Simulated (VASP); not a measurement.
# GaN with LDA: from relaxation to properties, part 6 of 8

How well does LDA reproduce what experiment finds for GaN? The cell is relaxed first, and properties follow on it. The start is a cell from a database of measured crystal structures.

VASP 6.6.1, plane waves and PAW; the level of theory is named at each step.

So far, gap on the k-mesh (eV): 2.11 in steps 2, 6 and 8. The relaxed cell has a = 3.157, c = 5.148 Å (conventional setting).

The database entry behind the starting cell differs from later determinations by our own check (about 0.3 % short, ideal inner coordinate), so it need not match the best structure at ambient conditions.

### 9. Bands along the symmetry lines (LDA + SOC)

This step: LDA, spin-orbit coupling; plane waves and PAW (Ga_d, N) (VASP 6.6.1).

The mesh alone shows little of the dispersion and can miss band extrema, so KPOINTS_OPT adds a path through the symmetry points after the self-consistent cycle. Spin-orbit coupling needs spinors and the noncollinear program, where each band holds one electron.

File INCAR:

```
SYSTEM = GaN
PREC = Accurate
ENCUT = 520
EDIFF = 1E-06
NELM = 100
ISMEAR = 0
SIGMA = 0.05
LREAL = .FALSE.
ALGO = Normal
GGA = CA
LNONCOLLINEAR = .TRUE.
MAGMOM = 0 0 0 0 0 0 0 0 0 0 0 0
NBANDS = 48
GGA_COMPAT = .FALSE.
LASPH = .TRUE.
LSORBIT = .TRUE.
LORBIT = 11
LWAVE = .FALSE.
LCHARG = .FALSE.
KPAR = 4
```

File POSCAR:

```
GaN
1.0
    3.1572096375      0.0000000000      0.0000000000
   -1.5786048187      2.7342237511      0.0000000000
    0.0000000000      0.0000000000      5.1484463603
Ga N
2 2
Direct
    0.3333333333      0.6666666667      0.9993965707
    0.6666666667      0.3333333333      0.4993965707
    0.3333333333      0.6666666667      0.3756034293
    0.6666666667      0.3333333333      0.8756034293
```

File KPOINTS:

```
Automatic mesh
0
Gamma
8 8 4
0 0 0
```

File KPOINTS_OPT:

```
Line mode
16
Line-mode
Reciprocal
  0.00000000   0.00000000   0.00000000 GAMMA
  0.50000000   0.00000000   0.00000000 M

  0.50000000   0.00000000   0.00000000 M
  0.33333333   0.33333333   0.00000000 K

  0.33333333   0.33333333   0.00000000 K
  0.00000000   0.00000000   0.00000000 GAMMA

  0.00000000   0.00000000   0.00000000 GAMMA
  0.00000000   0.00000000   0.50000000 A

  0.00000000   0.00000000   0.50000000 A
  0.50000000   0.00000000   0.50000000 L

  0.50000000   0.00000000   0.50000000 L
  0.33333333   0.33333333   0.50000000 H

  0.33333333   0.33333333   0.50000000 H
  0.00000000   0.00000000   0.50000000 A

  0.50000000   0.00000000   0.50000000 L
  0.50000000   0.00000000   0.00000000 M

  0.33333333   0.33333333   0.00000000 K
  0.33333333   0.33333333   0.50000000 H
```

PAW data sets: Ga_d and N (LDA family, release 64).

Run with:

```
$ mpirun -np 4 vasp_ncl
```

What it wrote:

```text
[... set-up lines as in an earlier step ...]
 entering main loop
       N       E                     dE             d eps       ncg     rms          rms(c)
DAV:   1     0.404846382811E+03    0.40485E+03   -0.16104E+04  4416   0.284E+03
DAV:   2     0.514724100670E+02   -0.35337E+03   -0.32917E+03  3872   0.731E+02
DAV:   3    -0.260580011060E+02   -0.77530E+02   -0.75213E+02  4440   0.221E+02
DAV:   4    -0.318818831188E+02   -0.58239E+01   -0.57564E+01  4800   0.637E+01
DAV:   5    -0.320641965761E+02   -0.18231E+00   -0.18212E+00  4568   0.115E+01    0.107E+01
DAV:   6    -0.279024831313E+02    0.41617E+01   -0.10863E+01  7032   0.550E+01    0.297E+00
DAV:   7    -0.279838816327E+02   -0.81399E-01   -0.18139E+00  4184   0.965E+00    0.259E+00
DAV:   8    -0.279425800000E+02    0.41302E-01   -0.25753E-01  5824   0.658E+00    0.852E-01
DAV:   9    -0.279210043479E+02    0.21576E-01   -0.90648E-02  5656   0.516E+00    0.237E-01
DAV:  10    -0.279218431545E+02   -0.83881E-03   -0.63336E-03  4408   0.961E-01    0.102E-01
DAV:  11    -0.279217854790E+02    0.57675E-04   -0.10472E-03  4912   0.500E-01    0.556E-02
DAV:  12    -0.279217794918E+02    0.59872E-05   -0.31425E-04  6632   0.198E-01    0.129E-02
DAV:  13    -0.279217834311E+02   -0.39393E-05   -0.60688E-05  4184   0.720E-02    0.151E-02
DAV:  14    -0.279217819794E+02    0.14517E-05   -0.93340E-06  5232   0.360E-02    0.838E-03
DAV:  15    -0.279217815920E+02    0.38736E-06   -0.43298E-06  4904   0.414E-02
   1 F= -.27921782E+02 E0= -.27921782E+02  d E =-.318081E-17  mag=    -0.0000     0.0000    -0.0000
 Start KPOINTS_OPT (optional k-point list driver)
k-point batch [1-40\144]
       N       E                     dE             ncg
DAV:   1     0.100019079580E+05   -0.32708E+05     4456
DAV:   2    -0.374966014443E+04   -0.13752E+05     3848
DAV:   3    -0.658314692877E+04   -0.28335E+04     4368
DAV:   4    -0.678091416253E+04   -0.19777E+03     4752
DAV:   5    -0.678727562441E+04   -0.63615E+01     4712
DAV:   6    -0.678747050772E+04   -0.19488E+00     5248
DAV:   7    -0.678747649537E+04   -0.59876E-02     5128
DAV:   8    -0.678747654702E+04   -0.51653E-04     5160
DAV:   9    -0.678747654780E+04   -0.78180E-06     3080
[...]
k-point batch [121-144\144]
       N       E                     dE             ncg
DAV:   1     0.205308163174E+05   -0.29622E+05     2712
DAV:   2     0.123723822959E+05   -0.81584E+04     2320
DAV:   3     0.107236743064E+05   -0.16487E+04     2608
DAV:   4     0.106124334362E+05   -0.11124E+03     2856
DAV:   5     0.106092710579E+05   -0.31624E+01     2688
DAV:   6     0.106091468014E+05   -0.12426E+00     3240
DAV:   7     0.106091434819E+05   -0.33195E-02     3016
DAV:   8     0.106091434562E+05   -0.25733E-04     3128
DAV:   9     0.106091434558E+05   -0.36072E-06     1768
```

The job ended after 4.1 min (4 MPI ranks of AMD EPYC 7R43, shared host; peak memory 1.4 GiB; 16 min of CPU time).

From OUTCAR (step 9):

```text
   k-points           NKPTS =     40   k-points in BZ     NKDIM =     40   number of bands    NBANDS=     48

   NELECT =      36.0000    total number of electrons

 E-fermi :   5.6633

 k-point     1 :       0.0000    0.0000    0.0000
  band No.  band energies     occupation
    ...
     32       5.3222      1.00000
     33       5.3778      1.00000
     34       5.3778      1.00000
     35       5.3829      1.00000
     36       5.3829      1.00000
     37       7.4876      0.00000
     38       7.4876      0.00000
     39       9.7308      0.00000
     40       9.7308      0.00000
     41      14.5620      0.00000
    ...

  Total        0.0942260      0.0942260      0.0938472      0.0000000     -0.0000000      0.0000000
  in kB        3.3967824      3.3967824      3.3831283      0.0000000     -0.0000000      0.0000000
  external PRESSURE =       3.3922310 kB  Pullay stress =       0.0000000 kB

 POSITION                                       TOTAL-FORCE (eV/Angst)
 -----------------------------------------------------------------------------------
     -0.00000      1.82282      5.14534        -0.000000      0.000000     -0.009688
      1.57860      0.91141      2.57112         0.000000     -0.000000     -0.009688
     -0.00000      1.82282      1.93377        -0.000000      0.000000      0.009688
      1.57860      0.91141      4.50800        -0.000000      0.000000      0.009688
 -----------------------------------------------------------------------------------
    total drift:                               -0.000000      0.000000      0.000655

  FREE ENERGIE OF THE ION-ELECTRON SYSTEM (eV)
  ---------------------------------------------------
  free  energy   TOTEN  =       -27.9217815920 eV

  energy  without entropy=      -27.9217815920  energy(sigma->0) =      -27.92178159

 Spin-Orbit-Coupling matrix elements
 Ion:    1  E_soc:     -0.0113998
 Ion:    2  E_soc:     -0.0113998
 Ion:    3  E_soc:     -0.0000980
 Ion:    4  E_soc:     -0.0000980

 magnetization (x)
# of ion       s       p       d       tot
------------------------------------------
    1        0.000   0.000  -0.000   0.000
    2        0.000  -0.000   0.000  -0.000
    3        0.000   0.000   0.000   0.000
    4        0.000   0.000   0.000   0.000
--------------------------------------------------
tot          0.000   0.000  -0.000   0.000

 magnetization (y)
# of ion       s       p       d       tot
------------------------------------------
    1        0.000   0.000   0.000   0.000
    2       -0.000   0.000   0.000  -0.000
    3        0.000  -0.000   0.000  -0.000
    4        0.000   0.000   0.000   0.000
--------------------------------------------------
tot         -0.000  -0.000   0.000  -0.000

 magnetization (z)
# of ion       s       p       d       tot
------------------------------------------
    1        0.000  -0.000   0.000  -0.000
    2        0.000  -0.000   0.000  -0.000
    3        0.000   0.000   0.000   0.000
    4        0.000   0.000   0.000   0.000
--------------------------------------------------
tot          0.000  -0.000   0.000  -0.000

[... 7 parts as in an earlier step ...]

[... 9 further parts left out ...]
```

LASPH is switched on together with spin-orbit coupling, so the change from the scalar run holds both.

This step gave:

- SCF cycles: 15
- bands: 48
- irreducible k-points: 40
- free energy (TOTEN): -27.92 eV
- Fermi energy: 5.663 eV
- pressure: 0.3392 GPa
- least gap on mesh and path: 2.104 eV
- least direct gap on mesh and path: 2.105 eV

On-site spin-orbit energy by atom:

```tsv
atom	on-site spin-orbit energy (eV)
Ga1	-0.0114
Ga2	-0.0114
N3	-0.0001
N4	-0.0001
```

Electronic bands along the path, in eV, zero at the valence-band top; v1 is the highest filled band, c1 the lowest empty one:

```tsv
point	v4	v3	v2	v1	c1	c2	c3	c4
Γ	-0.01	-0.01	0.00	0.00	2.10	2.10	4.35	4.35
0.53 of the way	-0.88	-0.85	-0.58	-0.57	4.51	4.53	5.95	5.95
M	-2.33	-2.33	-1.05	-1.05	4.99	4.99	5.63	5.63
0.47 of the way	-2.47	-2.47	-1.88	-1.88	5.51	5.51	6.42	6.43
K	-3.12	-3.10	-2.85	-2.85	4.97	4.97	7.90	7.91
0.53 of the way	-0.94	-0.93	-0.85	-0.82	4.80	4.82	6.80	6.81
Γ	-0.01	-0.01	0.00	0.00	2.10	2.10	4.35	4.35
0.47 of the way	-0.15	-0.15	-0.14	-0.14	3.16	3.16	4.45	4.45
A	-0.55	-0.55	-0.55	-0.55	4.37	4.37	4.37	4.37
0.53 of the way	-1.43	-1.43	-1.42	-1.42	5.19	5.19	5.20	5.20
L	-1.98	-1.98	-1.98	-1.98	4.36	4.36	4.36	4.36
0.53 of the way	-1.67	-1.67	-1.65	-1.65	5.42	5.42	5.45	5.45
H	-1.56	-1.56	-1.56	-1.56	6.44	6.44	6.46	6.46
0.53 of the way	-1.82	-1.82	-1.77	-1.77	5.66	5.66	5.69	5.69
A	-0.55	-0.55	-0.55	-0.55	4.37	4.37	4.37	4.37
jump to L	-1.98	-1.98	-1.98	-1.98	4.36	4.36	4.36	4.36
0.53 of the way	-1.83	-1.83	-1.32	-1.32	4.35	4.35	5.04	5.04
M	-2.33	-2.33	-1.05	-1.05	4.99	4.99	5.63	5.63
jump to K	-3.12	-3.10	-2.85	-2.85	4.97	4.97	7.90	7.91
0.47 of the way	-2.41	-2.37	-2.37	-2.36	5.66	5.66	7.32	7.32
H	-1.56	-1.56	-1.56	-1.56	6.44	6.44	6.46	6.46
```

Of the projections kept (Ga, N), the largest for each band there; the rest of the weight can lie on other orbitals:

```tsv
point	v4	v3	v2	v1	c1	c2	c3	c4
Γ	N 0.77	N 0.77	N 0.77	N 0.77	N 0.61	N 0.61	Ga 0.71	Ga 0.71
M	N 0.63	N 0.63	N 0.72	N 0.72	Ga 0.89	Ga 0.89	Ga 0.60	Ga 0.60
K	N 0.60	N 0.60	N 0.62	N 0.62	Ga 0.89	Ga 0.89	N 0.56	N 0.57
Γ	N 0.77	N 0.77	N 0.77	N 0.77	N 0.61	N 0.61	Ga 0.71	Ga 0.71
A	N 0.74	N 0.74	N 0.74	N 0.74	N 0.54	N 0.54	N 0.54	N 0.54
L	N 0.67	N 0.67	N 0.67	N 0.67	Ga 0.74	Ga 0.74	Ga 0.74	Ga 0.74
```

The gap moves by -0.00 eV against LDA, which ran on another mesh.

### 10. Starting orbitals for the hybrid

This step: LDA; plane waves and PAW (Ga_d, N) (VASP 6.6.1).

A hybrid converges badly from random orbitals, so a cheap semilocal run writes a WAVECAR on the same mesh first.

File INCAR:

```
SYSTEM = GaN
PREC = Accurate
ENCUT = 520
EDIFF = 1E-05
NELM = 100
ISMEAR = 0
SIGMA = 0.05
LREAL = .FALSE.
ALGO = Normal
GGA = CA
NBANDS = 24
LORBIT = 11
LWAVE = .TRUE.
LCHARG = .FALSE.
KPAR = 4
```

POSCAR is that of step 9.

File KPOINTS:

```
Automatic mesh
0
Gamma
5 5 3
0 0 0
```

Run with:

```
$ mpirun -np 4 vasp_std
```

What it wrote:

```text
[... set-up lines as in an earlier step ...]
 entering main loop
       N       E                     dE             d eps       ncg     rms          rms(c)
DAV:   1     0.265516576618E+03    0.26552E+03   -0.18245E+04   536   0.282E+03
DAV:   2    -0.184167690517E+01   -0.26736E+03   -0.25732E+03   552   0.493E+02
DAV:   3    -0.312397630021E+02   -0.29398E+02   -0.29180E+02   544   0.137E+02
DAV:   4    -0.320394905748E+02   -0.79973E+00   -0.79780E+00   624   0.248E+01
DAV:   5    -0.320552922221E+02   -0.15802E-01   -0.15800E-01   536   0.313E+00    0.108E+01
DAV:   6    -0.279199575615E+02    0.41353E+01   -0.12866E+01   864   0.549E+01    0.314E+00
DAV:   7    -0.279521881940E+02   -0.32231E-01   -0.13411E+00   536   0.887E+00    0.260E+00
DAV:   8    -0.279122977720E+02    0.39890E-01   -0.26896E-01   808   0.601E+00    0.107E+00
DAV:   9    -0.278909907750E+02    0.21307E-01   -0.78553E-02   792   0.447E+00    0.323E-01
DAV:  10    -0.278916927722E+02   -0.70200E-03   -0.53849E-03   552   0.551E-01    0.124E-01
DAV:  11    -0.278914925654E+02    0.20021E-03   -0.11038E-03   728   0.599E-01    0.431E-02
DAV:  12    -0.278915071734E+02   -0.14608E-04   -0.12194E-04   520   0.724E-02    0.589E-02
DAV:  13    -0.278915006006E+02    0.65728E-05   -0.29489E-06   296   0.368E-02
   1 F= -.27891501E+02 E0= -.27891501E+02  d E =-.122342E-12
 writing wavefunctions
```

Elapsed: 8.2 s, on 4 MPI ranks; peak memory 0.44 GiB; 29 s of CPU time.

Parts of OUTCAR (step 10):

```text
   k-points           NKPTS =     10   k-points in BZ     NKDIM =     10   number of bands    NBANDS=     24

   NELECT =      36.0000    total number of electrons

 E-fermi :   5.6307

 k-point     1 :       0.0000    0.0000    0.0000
  band No.  band energies     occupation
    ...
     14       4.3145      2.00000
     15       4.3145      2.00000
     16       5.3352      2.00000
     17       5.3933      2.00000
     18       5.3933      2.00000
     19       7.4941      0.00000
     20       9.7338      0.00000
     21      14.5719      0.00000
     22      15.2525      0.00000
     23      15.2525      0.00000
    ...

  Total        0.0379689      0.0379689      0.0030130      0.0000000      0.0000000      0.0000000
  in kB        1.3687538      1.3687538      0.1086171      0.0000000      0.0000000      0.0000000
  external PRESSURE =       0.9487082 kB  Pullay stress =       0.0000000 kB

 POSITION                                       TOTAL-FORCE (eV/Angst)
 -----------------------------------------------------------------------------------
     -0.00000      1.82282      5.14534         0.000000     -0.000000     -0.009182
      1.57860      0.91141      2.57112        -0.000000     -0.000000     -0.009182
     -0.00000      1.82282      1.93377         0.000000      0.000000      0.009182
      1.57860      0.91141      4.50800        -0.000000     -0.000000      0.009182
 -----------------------------------------------------------------------------------
    total drift:                               -0.000001     -0.000001      0.001157

  FREE ENERGIE OF THE ION-ELECTRON SYSTEM (eV)
  ---------------------------------------------------
  free  energy   TOTEN  =       -27.8915006006 eV

  energy  without entropy=      -27.8915006006  energy(sigma->0) =      -27.89150060

[... 7 parts as in an earlier step ...]

[... 9 further parts left out ...]
```

A gap read on the k-mesh alone can miss the band edges.

Numbers from this step:

```yaml
scf_cycles: 13
bands: 24
irreducible_k_points: 10
free_energy_toten: -27.89 eV
fermi_energy: 5.631 eV
pressure: 0.09487 GPa
gap_on_the_k_mesh: 2.101 eV
least_direct_gap_on_the_k_mesh: 2.101 eV
```

(Continued in part 7 of 8.)

[Lines on the potential files, build, host, timing and source positions are cut from VASP's logs without a mark.]

[Logs are printed without paths, hosts, clocks, repeated set-up lines and the standing remarks that a program may print on its own settings, such as how far it seeks lower states.]

[Hosts, paths, dates, database ids (printed as entryN), source tags and the programs' standing remarks are cut or masked in the printed files.]

[A measured line is paired with the nearest computed mode of its activity, which favours agreement.]

[In band tables of VASP the shares of atoms and orbitals are scaled to a sum of 1 inside the atoms' spheres.]
